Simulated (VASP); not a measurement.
# NdSb (Fm-3m) in VASP: a series of runs, part 2 of 2

VASP 6.6.1. The steps go on from the part before.

## 3. Single point, LDA, collinear spin, ferromagnetic start

This run uses another cell than the first one, of 35.01 Å³/atom.

INCAR reads:

```
PREC     = Accurate       # precision mode
ENCUT    = 600            # plane-wave cutoff, eV
EDIFF    = 1E-6           # SCF threshold, eV
ISMEAR   = 1              # smearing method
SIGMA    = 0.1            # smearing width, eV
LREAL    = False          # projectors in reciprocal space
LASPH    = True           # aspherical terms in the spheres
NELM     = 200            # most SCF steps
ALGO     = Normal         # electronic algorithm
ISIF     = 2              # what is computed and relaxed
LWAVE    = False          # write WAVECAR
LCHARG   = True           # write CHGCAR
ISPIN    = 2              # spin polarisation
MAGMOM   = 2.1 0          # initial moments
LORBIT   = 11             # projections on sites
LMAXMIX  = 6              # l up to which the mixer works
GGA      = CA             # functional
LELF     = True           # ELF
LVHAR    = True         
NBANDS   = 20             # bands
GGA_COMPAT= False
```

KPOINTS reads:

```
Automatic mesh
0
Gamma
  9 9 9
```

POSCAR reads:

```
NdSb
1.0
    0.0000000000      3.2712956859      3.2712956859
    3.2712956859      0.0000000000      3.2712956859
    3.2712956859      3.2712956859      0.0000000000
Nd Sb
1 1
Direct
    0.0000000000      0.0000000000      0.0000000000
    0.5000000000      0.5000000000      0.5000000000
```

Potentials or basis: VASP PAW PBE potentials, release 64 (Nd, Sb).

Started as:

```bash
> cat potpaw_PBE.64/Nd/POTCAR potpaw_PBE.64/Sb/POTCAR > POTCAR
> mpirun -np 1 vasp_std > vasp.out
```

OUTCAR:

```text
PREC = Accurate
   ENCUT = 600
   EDIFF = 1E-6
   ISMEAR = 1
   LREAL = False
   LASPH = True
   NELM = 200
   ISIF = 2
   ISPIN = 2
   LORBIT = 11
   GGA = CA

 ion  position               nearest neighbor table
   1  0.000  0.000  0.000-   2 3.27   2 3.27   2 3.27   2 3.27   2 3.27   2 3.27
   2  0.500  0.500  0.500-   1 3.27   1 3.27   1 3.27   1 3.27   1 3.27   1 3.27

  LATTYP: Found a face centered cubic cell.
 ALAT       =     6.5425913718

  Lattice vectors:

 A1 = (   0.0000000000,   3.2712956859,   3.2712956859)
 A2 = (   3.2712956859,   0.0000000000,   3.2712956859)
 A3 = (   3.2712956859,   3.2712956859,   0.0000000000)

Analysis of symmetry for initial positions (statically):
=====================================================================
 Subroutine PRICEL returns:
 Original cell was already a primitive cell.

 Routine SETGRP: Setting up the symmetry group for a
 face centered cubic supercell.

 Subroutine GETGRP returns: Found 48 space group operations
 (whereof 48 operations were pure point group operations)
 out of a pool of 48 trial point group operations.

The static configuration has the point symmetry O_h .

Analysis of symmetry for dynamics (positions and initial velocities):
=====================================================================
 Subroutine PRICEL returns:
 Original cell was already a primitive cell.

 Routine SETGRP: Setting up the symmetry group for a
 face centered cubic supercell.

 Subroutine GETGRP returns: Found 48 space group operations
 (whereof 48 operations were pure point group operations)
 out of a pool of 48 trial point group operations.

The dynamic configuration has the point symmetry O_h .

Analysis of structural, dynamic, and magnetic symmetry:
=====================================================================
 Subroutine PRICEL returns:
 Original cell was already a primitive cell.

[... 151 lines left out ...]
  ---------------------------------------------------
  free energy    TOTEN  =       -13.53208795 eV

  energy without entropy =      -13.54496007  energy(sigma->0) =      -13.53637866

 E-fermi :   4.0459     XC(G=0):  -9.5320

 val. band max:        4.0225534673   @ k =   0.2222   0.2222   0.0000
 cond. band min:       4.0969362223   @ k =  -0.4444   0.1111   0.0000
 fundamental gap:      0.0743827551
 Fermi energy:         4.0458820273

 spin component 1

 k-point     1 :       0.0000    0.0000    0.0000
  band No.  band energies     occupation
      1     -32.9082      1.00000
      2     -14.1173      1.00000
      3     -14.1173      1.00000
      4     -14.1173      1.00000
      5      -4.6958      1.00000
      6       3.6734      1.00000
[... 541 lines left out ...]
     19       8.1894      0.00000
     20       8.1899      0.00000

 [... further k-points ...]

 spin component 2

 k-point     1 :       0.0000    0.0000    0.0000
  band No.  band energies     occupation
      1     -31.5630      1.00000
      2     -13.1030      1.00000
      3     -13.1030      1.00000
      4     -13.1030      1.00000
      5      -4.7314      1.00000
      6       4.4694     -0.00000
[... 541 lines left out ...]
     19       8.6829      0.00000
     20       8.6831      0.00000

 [... further k-points ...]

------------------------ aborting loop because EDIFF is reached ----------------------------------------

  FORCE on cell =-STRESS in cart. coord.  units (eV):
  Direction    XX          YY          ZZ          XY          YZ          ZX
  --------------------------------------------------------------------------------------
  -------------------------------------------------------------------------------------
  Total       -2.3866101     -2.3866101     -2.3866101      0.0000000     -0.0000000      0.0000000
  in kB      -54.6138325    -54.6138325    -54.6138325      0.0000000     -0.0000000      0.0000000
  external PRESSURE =     -54.6138325 kB  Pullay stress =       0.0000000 kB

 VOLUME and BASIS-vectors are now :
 -----------------------------------------------------------------------------
  energy-cutoff  :      600.00
  volume of cell :       70.01
      direct lattice vectors                 reciprocal lattice vectors
     0.000000000  3.271295686  3.271295686    -0.152844637  0.152844637  0.152844637
     3.271295686  0.000000000  3.271295686     0.152844637 -0.152844637  0.152844637
     3.271295686  3.271295686  0.000000000     0.152844637  0.152844637 -0.152844637

 POSITION                                       TOTAL-FORCE (eV/Angst)
 -----------------------------------------------------------------------------------
      0.00000      0.00000      0.00000         0.000000     -0.000000     -0.000000
      3.27130      3.27130      3.27130        -0.000000      0.000000      0.000000
 -----------------------------------------------------------------------------------
    total drift:                                0.000000     -0.000000     -0.000000

  FREE ENERGIE OF THE ION-ELECTRON SYSTEM (eV)
  ---------------------------------------------------
  free  energy   TOTEN  =       -13.5320879497 eV

  energy  without entropy=      -13.5449600723  energy(sigma->0) =      -13.53637866

 total charge

# of ion       s       p       d       f       tot
--------------------------------------------------
    1        1.971   5.391   0.427   3.246  11.036
    2        1.141   1.380   0.007   0.000   2.528
--------------------------------------------------
tot          3.112   6.771   0.434   3.246  13.564

 magnetization (x)

# of ion       s       p       d       f       tot
--------------------------------------------------
    1       -0.007  -0.117   0.015   3.143   3.034
    2       -0.005  -0.072   0.000   0.000  -0.077
--------------------------------------------------
tot         -0.012  -0.189   0.015   3.143   2.957
```

stdout:

```text
POSCAR found type information on POSCAR NdSb
 POSCAR found :  2 types and       2 ions
 scaLAPACK will be used
 -----------------------------------------------------------------------------
|                                                                             |
|                                                                             |
|     You enforced a specific xc type in the INCAR file but a different       |
|     I HOPE YOU KNOW WHAT YOU ARE DOING!                                     |
|                                                                             |
 -----------------------------------------------------------------------------

 LDA part: xc-table for (Slater(with rela. corr.)+CA(PZ))
 , standard interpolation
 POSCAR, INCAR and KPOINTS ok, starting setup
 FFT: planning ... GRIDC
 FFT: planning ... GRID_SOFT
 FFT: planning ... GRID
 WAVECAR not read
 entering main loop
```

Wall time 4.4 min (1 thread of Intel Xeon (Emerald Rapids), shared host); peak memory 0.28 GiB.

Results:

| Quantity | Value |
| --- | --- |
| Free energy | -13.5321 eV |
| Pressure | -5.5 GPa |
| Net moment | 3.10 μB per cell |
| Site moments | Nd +3.03; Sb -0.08 μB |
| Valence electrons inside the program's atomic spheres | Nd 11.04; Sb 2.53 |

Levels at points of the mesh, in eV from the Fermi level:
Spin up:
| k point | band 8 | band 9 | band 10 | band 11 | band 12 | band 13 | band 14 | band 15 |
| --- | --- | --- | --- | --- | --- | --- | --- | --- |
| (0.00, 0.00, 0.00) | -0.37 | -0.15 | -0.15 | -0.15 | 0.20 | 1.62 | 1.62 | 1.62 |
Spin down:
```
           k point  band 4  band 5  band 6  band 7  band 8  band 9  band 10  band 11  band 12  band 13
(0.00, 0.00, 0.00)  -17.15   -8.78    0.42    0.42    0.42    1.68     1.90     1.90     1.90     2.35
```

Caveat: the magnetic or orbital state may not be the lowest; the cell stands under tension; the PAW data sets were made with another functional, which shifts forces and pressure a little; spin-orbit coupling is left out, which moves the levels of the heavy elements; semilocal functionals describe open f shells poorly, which spoils levels, moments and volumes. The state reached can hang on the start; a lower one may exist.
